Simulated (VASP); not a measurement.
# How plane-wave cutoff and k-mesh change a VASP run on TiTe2, part 2 of 3

How sensitive are energy, pressure and forces of TiTe2 to the plane-wave cutoff and k-mesh? The atoms are off their equilibrium sites, so that forces can be compared too. The series runs use PBEsol. The atoms of the start are displaced at random from the sites of a P-3m1 cell.

VASP 6.6.1; PBEsol, no spin polarisation; plane waves and PAW (Ti_sv, Te).

Still holding for the runs below: This run has no spin polarisation, although Ti can carry a moment.

So far. Step 6 (Plane-wave cutoff: ENCUT = 320): Against the run before the energy moves by -0.62 meV an atom and the pressure by +0.23 GPa, after 17 cycles in 7 s.

### 7. Plane-wave cutoff: ENCUT = 360

The input, INCAR:

```
SYSTEM = TiTe2
PREC = Accurate
ENCUT = 360
EDIFF = 1E-06
NELM = 100
ISMEAR = -1
SIGMA = 0.05
LREAL = .FALSE.
ALGO = Normal
GGA = PS
NBANDS = 18
LASPH = .TRUE.
LORBIT = 11
LWAVE = .FALSE.
LCHARG = .FALSE.
KPAR = 4
ISIF = 2
```

The input, POSCAR:

```
TiTe2
1.0
    3.7770000000      0.0000000000      0.0000000000
   -1.8885000000      3.2709779501      0.0000000000
    0.0000000000      0.0000000000      6.4980000000
Ti Te
1 2
Direct
    0.0055000000     -0.0059230000      0.0047060000
    0.6673940000      0.3380020000      0.2672440000
    0.3320790000      0.6664810000      0.7396000000
```

The input, KPOINTS:

```
Automatic mesh
0
Gamma
6 6 3
0 0 0
```

Potentials, in the order of the species: Ti_sv and Te (PBE family, release 64).

On the command line:

```sh
> mpirun -np 4 vasp_std
```

Output:

```text
[... set-up lines as in an earlier step ...]
 entering main loop
       N       E                     dE             d eps       ncg     rms          rms(c)
DAV:   1     0.145473007588E+03    0.14547E+03   -0.88710E+03  2032   0.959E+02
DAV:   2    -0.727465735826E+01   -0.15275E+03   -0.14907E+03  2244   0.270E+02
DAV:   3    -0.195213526956E+02   -0.12247E+02   -0.12082E+02  3100   0.748E+01
DAV:   4    -0.198894367476E+02   -0.36808E+00   -0.36705E+00  2562   0.122E+01
[...]
DAV:  12    -0.175046398135E+02    0.35729E-03   -0.39088E-03  2468   0.459E-01    0.269E-01
DAV:  13    -0.175045865208E+02    0.53293E-04   -0.18780E-04  2362   0.108E-01    0.606E-02
DAV:  14    -0.175045864798E+02    0.40986E-07   -0.84800E-06  2544   0.204E-02
   1 F= -.17504586E+02 E0= -.17498858E+02  d E =-.114566E-01
```

It took 6.4 s on 4 MPI ranks of AMD EPYC 9R45, shared host; peak memory 0.62 GiB.

OUTCAR, selected parts (step 7):

```text
  Total       -1.4035819     -1.3251216     -1.4425971      0.0135172     -0.1048432      0.0052729
  in kB      -28.0119948    -26.4461217    -28.7906407      0.2697687     -2.0924082      0.1052347
  external PRESSURE =     -27.7495857 kB  Pullay stress =       0.0000000 kB

 POSITION                                       TOTAL-FORCE (eV/Angst)
 -----------------------------------------------------------------------------------
     -1.85654      3.25160      0.03058        -0.187929      0.139576     -0.098760
      1.88243      1.10560      1.73655         0.096339     -0.104456     -0.165066
     -0.00439      2.18004      4.80592         0.091590     -0.035120      0.263826
 -----------------------------------------------------------------------------------
    total drift:                               -0.000149      0.000101      0.000065

  FREE ENERGIE OF THE ION-ELECTRON SYSTEM (eV)
  ---------------------------------------------------
  free  energy   TOTEN  =       -17.5045864798 eV

  energy  without entropy=      -17.4931299002  energy(sigma->0) =      -17.49885819

[... 1 part as in an earlier step ...]

[... 2 further parts left out ...]
[key lines of the parts left out:]
E-fermi :   6.6860
```

Against the run before the energy moves by +0.58 meV an atom and the pressure by -0.17 GPa, after 14 cycles in 6.4 s.

### 8. Plane-wave cutoff: ENCUT = 440

INCAR, as its differences from that of step 7:

```diff
@@ -2,3 +2,3 @@
 PREC = Accurate
-ENCUT = 360
+ENCUT = 440
 EDIFF = 1E-06
```

POSCAR is that of step 7.

KPOINTS is that of step 7.

On the command line:

```sh
> mpirun -np 4 vasp_std
```

Output:

```text
[... set-up lines as in an earlier step ...]
 entering main loop
       N       E                     dE             d eps       ncg     rms          rms(c)
DAV:   1     0.162812591877E+03    0.16281E+03   -0.97896E+03  2016   0.111E+03
DAV:   2    -0.417138779232E+01   -0.16698E+03   -0.16317E+03  2126   0.295E+02
DAV:   3    -0.193726403901E+02   -0.15201E+02   -0.14804E+02  3170   0.825E+01
DAV:   4    -0.198830094221E+02   -0.51037E+00   -0.50806E+00  2548   0.142E+01
[...]
DAV:  15    -0.175062341960E+02    0.56466E-05   -0.14477E-05  2404   0.289E-02    0.216E-02
DAV:  16    -0.175062331517E+02    0.10443E-05   -0.33746E-06  1790   0.126E-02    0.258E-03
DAV:  17    -0.175062331777E+02   -0.25964E-07   -0.19479E-07  1202   0.317E-03
   1 F= -.17506233E+02 E0= -.17500496E+02  d E =-.114736E-01
```

It took 11 s on 4 MPI ranks; peak memory 0.82 GiB; 42 s of CPU time.

Parts of OUTCAR (step 8):

```text
  Total       -1.3017033     -1.2239598     -1.3408997      0.0135059     -0.1044822      0.0052583
  in kB      -25.9787512    -24.4271848    -26.7610147      0.2695442     -2.0852050      0.1049430
  external PRESSURE =     -25.7223169 kB  Pullay stress =       0.0000000 kB

 POSITION                                       TOTAL-FORCE (eV/Angst)
 -----------------------------------------------------------------------------------
     -1.85654      3.25160      0.03058        -0.185987      0.138168     -0.098716
      1.88243      1.10560      1.73655         0.095415     -0.103637     -0.173036
     -0.00439      2.18004      4.80592         0.090572     -0.034530      0.271752
 -----------------------------------------------------------------------------------
    total drift:                                0.000060     -0.000020     -0.000102

  FREE ENERGIE OF THE ION-ELECTRON SYSTEM (eV)
  ---------------------------------------------------
  free  energy   TOTEN  =       -17.5062331777 eV

  energy  without entropy=      -17.4947596247  energy(sigma->0) =      -17.50049640

[... 1 part as in an earlier step ...]

[... 2 further parts left out ...]
[key lines of the parts left out:]
E-fermi :   6.6826
```

Against the run before the energy moves by -0.55 meV an atom and the pressure by +0.20 GPa, after 17 cycles in 11 s.

### 9. Plane-wave cutoff: ENCUT = 550

INCAR, as its differences from that of step 8:

```diff
@@ -2,3 +2,3 @@
 PREC = Accurate
-ENCUT = 440
+ENCUT = 550
 EDIFF = 1E-06
```

POSCAR is that of step 8.

KPOINTS is that of step 8.

On the command line:

```sh
> mpirun -np 4 vasp_std
```

Output:

```text
[... set-up lines as in an earlier step ...]
 entering main loop
       N       E                     dE             d eps       ncg     rms          rms(c)
DAV:   1     0.180440697684E+03    0.18044E+03   -0.11010E+04  2016   0.129E+03
DAV:   2    -0.184309796880E+01   -0.18228E+03   -0.17849E+03  2110   0.319E+02
DAV:   3    -0.192484364166E+02   -0.17405E+02   -0.16879E+02  3178   0.884E+01
DAV:   4    -0.198803068722E+02   -0.63187E+00   -0.62771E+00  2592   0.159E+01
[...]
DAV:  15    -0.175073357603E+02    0.54528E-05   -0.14373E-05  2420   0.290E-02    0.223E-02
DAV:  16    -0.175073347579E+02    0.10024E-05   -0.28957E-06  1760   0.117E-02    0.299E-03
DAV:  17    -0.175073347767E+02   -0.18796E-07   -0.18544E-07  1200   0.310E-03
   1 F= -.17507335E+02 E0= -.17501596E+02  d E =-.114782E-01
```

Wall time 14 s (4 MPI ranks); peak memory 0.96 GiB; 56 s of CPU time.

Parts of OUTCAR (step 9):

```text
  Total       -1.2763345     -1.1985967     -1.3135922      0.0135431     -0.1044591      0.0052806
  in kB      -25.4724546    -23.9210004    -26.2160240      0.2702858     -2.0847436      0.1053869
  external PRESSURE =     -25.2031596 kB  Pullay stress =       0.0000000 kB

 POSITION                                       TOTAL-FORCE (eV/Angst)
 -----------------------------------------------------------------------------------
     -1.85654      3.25160      0.03058        -0.185868      0.138076     -0.098623
      1.88243      1.10560      1.73655         0.095347     -0.103598     -0.173505
     -0.00439      2.18004      4.80592         0.090521     -0.034477      0.272129
 -----------------------------------------------------------------------------------
    total drift:                                0.000060     -0.000049     -0.000095

  FREE ENERGIE OF THE ION-ELECTRON SYSTEM (eV)
  ---------------------------------------------------
  free  energy   TOTEN  =       -17.5073347767 eV

  energy  without entropy=      -17.4958565839  energy(sigma->0) =      -17.50159568

[... 1 part as in an earlier step ...]

[... 2 further parts left out ...]
[key lines of the parts left out:]
E-fermi :   6.6824
```

Against the run before the energy moves by -0.37 meV an atom and the pressure by +0.05 GPa, after 17 cycles in 14 s.

### 10. The plane-wave cutoff series as a table

This step: convergence of PBEsol results with the cutoff; plane waves and PAW (VASP 6.6.1).

Derived from the runs above.

Differences are taken from the run with ENCUT = 550. Results of the series, by row:

```
    setting     status  energy less the reference (meV/atom)  pressure (GPa)  largest force difference (meV/Å)  SCF cycles  wall time (s)
ENCUT = 160  converged                                 139.7          -37.02                             142.3          15            2.8
ENCUT = 210  converged                                 8.207          -8.435                              45.3          17            3.8
ENCUT = 250  converged                                 1.741          -3.491                             11.57          17              5
ENCUT = 270  converged                                0.9495           -2.84                             11.57          17            5.2
ENCUT = 320  converged                                0.3338          -2.606                             11.24          17              7
ENCUT = 360  converged                                0.9125          -2.775                             8.439          14            6.4
ENCUT = 440  converged                                0.3664          -2.572                             0.469          17             11
ENCUT = 550  converged                                     0           -2.52                                 0          17           14.4
```

### 11. K-mesh: 2 2 1

This step: PBEsol, no spin polarisation; plane waves and PAW (Ti_sv, Te) (VASP 6.6.1).

The sum over the zone converges with the mesh, fast for insulators and slowly for metals.

INCAR, as its differences from that of step 9:

```diff
@@ -2,3 +2,3 @@
 PREC = Accurate
-ENCUT = 550
+ENCUT = 400
 EDIFF = 1E-06
@@ -15,3 +15,3 @@
 LCHARG = .FALSE.
-KPAR = 4
+NCORE = 4
 ISIF = 2
```

POSCAR is that of step 9.

The input, KPOINTS:

```
Automatic mesh
0
Gamma
2 2 1
0 0 0
```

On the command line:

```sh
> mpirun -np 4 vasp_std
```

Output:

```text
[banner, memory and clock lines left out]
running    4 mpi-ranks, on    1 nodes
 distrk:  each k-point on    4 cores,    1 groups
 distr:  one band on    4 cores,    1 groups

 POSCAR found type information on POSCAR TiTe
 POSCAR found :  2 types and       3 ions
 [... a notice as in an earlier step ...]

 LDA part: xc-table for (Slater+PW92), standard interpolation
 POSCAR, INCAR and KPOINTS ok, starting setup
 FFT: planning ... GRIDC
 FFT: planning ... GRID_SOFT
 FFT: planning ... GRID
 WAVECAR not read
 entering main loop
       N       E                     dE             d eps       ncg     rms          rms(c)
DAV:   1     0.162709364540E+03    0.16271E+03   -0.90520E+03   144   0.104E+03
DAV:   2    -0.457932330916E+01   -0.16729E+03   -0.16430E+03   154   0.289E+02
DAV:   3    -0.179992289163E+02   -0.13420E+02   -0.13243E+02   236   0.794E+01
DAV:   4    -0.183371032926E+02   -0.33787E+00   -0.33685E+00   192   0.124E+01
DAV:   5    -0.183531119820E+02   -0.16009E-01   -0.16007E-01   222   0.236E+00    0.116E+01
DAV:   6    -0.197898927621E+02   -0.14368E+01   -0.57079E+01   170   0.397E+01    0.171E+01
DAV:   7    -0.166712414916E+02    0.31187E+01   -0.40880E+01   180   0.349E+01    0.467E+00
DAV:   8    -0.166047726896E+02    0.66469E-01   -0.71841E-01   158   0.617E+00    0.161E+00
DAV:   9    -0.165930814889E+02    0.11691E-01   -0.76679E-02   174   0.198E+00    0.800E-01
DAV:  10    -0.165907542127E+02    0.23273E-02   -0.12410E-02   190   0.964E-01    0.579E-01
DAV:  11    -0.165907276482E+02    0.26564E-04   -0.46585E-04   186   0.191E-01    0.473E-01
DAV:  12    -0.165907078698E+02    0.19778E-04   -0.38172E-04   206   0.176E-01    0.931E-02
DAV:  13    -0.165907036135E+02    0.42564E-05   -0.28577E-05   174   0.429E-02    0.430E-02
DAV:  14    -0.165907025441E+02    0.10693E-05   -0.38339E-06   172   0.114E-02    0.272E-02
DAV:  15    -0.165907020368E+02    0.50735E-06   -0.59451E-07    90   0.505E-03
   1 F= -.16590702E+02 E0= -.16572096E+02  d E =-.372123E-01
```

Elapsed: 1.8 s, on 4 MPI ranks; peak memory 0.37 GiB; 5.5 s of CPU time.

From OUTCAR (step 11):

```text
   k-points           NKPTS =      4   k-points in BZ     NKDIM =      4   number of bands    NBANDS=     18

   ENCUT  =  400.0 eV  29.40 Ry    5.42 a.u.   6.16  6.16 10.60*2*pi/ulx,y,z

   NELECT =      24.0000    total number of electrons

 E-fermi :   7.1699

 k-point     1 :       0.0000    0.0000    0.0000
  band No.  band energies     occupation
    ...
      5      -5.8145      2.00000
      6      -4.3337      2.00000
      7       1.4584      2.00000
      8       5.2215      2.00000
      9       5.2274      2.00000
     10       7.2253      0.49649
     11       7.4259      0.01187
     12       7.5010      0.00266
     13       7.5301      0.00149
     14       7.7466      0.00002
    ...

  Total       -0.5576433     -0.5078880     -3.9511380      0.0048496     -0.0890164     -0.0053983
  in kB      -11.1291705    -10.1361787    -78.8548605      0.0967860     -1.7765446     -0.1077368
  external PRESSURE =     -33.3734032 kB  Pullay stress =       0.0000000 kB

 POSITION                                       TOTAL-FORCE (eV/Angst)
 -----------------------------------------------------------------------------------
     -1.85654      3.25160      0.03058        -0.491214      0.358055     -0.022524
      1.88243      1.10560      1.73655         0.247047     -0.226101      0.368229
     -0.00439      2.18004      4.80592         0.244167     -0.131954     -0.345705
 -----------------------------------------------------------------------------------
    total drift:                                0.000146     -0.000115     -0.000135

  FREE ENERGIE OF THE ION-ELECTRON SYSTEM (eV)
  ---------------------------------------------------
  free  energy   TOTEN  =       -16.5907020368 eV

  energy  without entropy=      -16.5534897396  energy(sigma->0) =      -16.57209589

[... 3 parts as in an earlier step ...]

[... 10 further parts left out ...]
```

Numbers from this step:

```yaml
scf_cycles: 15
irreducible_k_points: 4
free_energy_toten: -16.59 eV
energy_at_zero_smearing: -16.57 eV
fermi_energy: 7.170 eV
pressure: -3.337 GPa
```

The series starts at -5.5240 eV an atom and -3.34 GPa, after 15 cycles in 1.8 s.

### 12. K-mesh: 3 3 2

INCAR, as its differences from that of step 11:

```diff
@@ -15,3 +15,4 @@
 LCHARG = .FALSE.
-NCORE = 4
+KPAR = 2
+NCORE = 2
 ISIF = 2
```

POSCAR is that of step 11.

The input, KPOINTS:

```
Automatic mesh
0
Gamma
3 3 2
0 0 0
```

On the command line:

```sh
> mpirun -np 4 vasp_std
```

Output:

```text
[banner, memory and clock lines left out]
running    4 mpi-ranks, on    1 nodes
[...]
[... a notice as in an earlier step ...]

 LDA part: xc-table for (Slater+PW92), standard interpolation
 POSCAR, INCAR and KPOINTS ok, starting setup
[...]
entering main loop
       N       E                     dE             d eps       ncg     rms          rms(c)
DAV:   1     0.157497426202E+03    0.15750E+03   -0.91507E+03   360   0.103E+03
DAV:   2    -0.523871619012E+01   -0.16274E+03   -0.15903E+03   384   0.283E+02
DAV:   3    -0.191244800245E+02   -0.13886E+02   -0.13725E+02   570   0.813E+01
DAV:   4    -0.195063119908E+02   -0.38183E+00   -0.38088E+00   452   0.128E+01
[...]
DAV:  14    -0.172973634308E+02    0.52771E-05   -0.89845E-06   428   0.226E-02    0.725E-02
DAV:  15    -0.172973601795E+02    0.32513E-05   -0.63052E-06   440   0.181E-02    0.337E-02
DAV:  16    -0.172973593753E+02    0.80421E-06   -0.15384E-06   286   0.937E-03
   1 F= -.17297359E+02 E0= -.17275410E+02  d E =-.438989E-01
```

Elapsed: 2.8 s, on 4 MPI ranks; peak memory 0.51 GiB.

From OUTCAR (step 12):

```text
  Total       -1.1798561     -1.0906884     -1.0133402      0.0196822     -0.1027581      0.0016084
  in kB      -23.5469853    -21.7674197    -20.2237440      0.3928072     -2.0507952      0.0320988
  external PRESSURE =     -21.8460497 kB  Pullay stress =       0.0000000 kB

 POSITION                                       TOTAL-FORCE (eV/Angst)
 -----------------------------------------------------------------------------------
     -1.85654      3.25160      0.03058        -0.214907      0.158727     -0.092288
      1.88243      1.10560      1.73655         0.109411     -0.113623     -0.198990
     -0.00439      2.18004      4.80592         0.105495     -0.045104      0.291278
 -----------------------------------------------------------------------------------
    total drift:                                0.000133     -0.000048     -0.000120

  FREE ENERGIE OF THE ION-ELECTRON SYSTEM (eV)
  ---------------------------------------------------
  free  energy   TOTEN  =       -17.2973593753 eV

  energy  without entropy=      -17.2534604786  energy(sigma->0) =      -17.27540993

[... 1 part as in an earlier step ...]

[... 2 further parts left out ...]
[key lines of the parts left out:]
E-fermi :   6.8211
```

Against the run before the energy moves by -234.44 meV an atom and the pressure by +1.15 GPa, after 16 cycles in 2.8 s.

### 13. K-mesh: 4 4 2

INCAR, as its differences from that of step 12:

```diff
@@ -15,4 +15,3 @@
 LCHARG = .FALSE.
-KPAR = 2
-NCORE = 2
+KPAR = 4
 ISIF = 2
```

POSCAR is that of step 12.

The input, KPOINTS:

```
Automatic mesh
0
Gamma
4 4 2
0 0 0
```

On the command line:

```sh
> mpirun -np 4 vasp_std
```

Output:

```text
[... set-up lines as in an earlier step ...]
 entering main loop
       N       E                     dE             d eps       ncg     rms          rms(c)
DAV:   1     0.159643969166E+03    0.15964E+03   -0.93561E+03   720   0.105E+03
DAV:   2    -0.521547027676E+01   -0.16486E+03   -0.16138E+03   790   0.283E+02
DAV:   3    -0.192962478998E+02   -0.14081E+02   -0.13743E+02  1104   0.790E+01
DAV:   4    -0.197748695222E+02   -0.47862E+00   -0.47703E+00   962   0.139E+01
[...]
DAV:  14    -0.174554357041E+02    0.50322E-05   -0.20565E-05   870   0.303E-02    0.384E-02
DAV:  15    -0.174554330231E+02    0.26809E-05   -0.66112E-06   746   0.181E-02    0.267E-02
DAV:  16    -0.174554323210E+02    0.70210E-06   -0.36722E-06   686   0.134E-02
   1 F= -.17455432E+02 E0= -.17449968E+02  d E =-.109295E-01
```

The job ended after 5 s (4 MPI ranks; peak memory 0.63 GiB; 18 s of CPU time).

OUTCAR, selected parts (step 13):

```text
  Total       -1.2998410     -1.2185134     -1.0909824      0.0146972     -0.1071982      0.0017039
  in kB      -25.9415854    -24.3184885    -21.7732883      0.2933200     -2.1394087      0.0340063
  external PRESSURE =     -24.0111207 kB  Pullay stress =       0.0000000 kB

 POSITION                                       TOTAL-FORCE (eV/Angst)
 -----------------------------------------------------------------------------------
     -1.85654      3.25160      0.03058        -0.214420      0.159452     -0.090958
      1.88243      1.10560      1.73655         0.109210     -0.115594     -0.133738
     -0.00439      2.18004      4.80592         0.105210     -0.043857      0.224697
 -----------------------------------------------------------------------------------
    total drift:                                0.000096     -0.000026     -0.000065

  FREE ENERGIE OF THE ION-ELECTRON SYSTEM (eV)
  ---------------------------------------------------
  free  energy   TOTEN  =       -17.4554323210 eV

  energy  without entropy=      -17.4445028564  energy(sigma->0) =      -17.44996759

[... 1 part as in an earlier step ...]

[... 2 further parts left out ...]
[key lines of the parts left out:]
E-fermi :   6.7009
```

Against the run before the energy moves by -58.19 meV an atom and the pressure by -0.22 GPa, after 16 cycles in 5 s.

(Part 2 of 3 ends here.)

[Lines on the potential files, build, host, timing and source positions are cut from VASP's logs without a mark.]

[Logs are printed without paths, hosts, clocks, repeated set-up lines and the standing remarks that a program may print on its own settings, such as how far it seeks lower states.]

[Hosts, paths, dates, database ids (printed as entryN), source tags and the programs' standing remarks are cut or masked in the printed files.]

[A measured line is paired with the nearest computed mode of its activity, which favours agreement.]

[In band tables of VASP the shares of atoms and orbitals are scaled to a sum of 1 inside the atoms' spheres.]
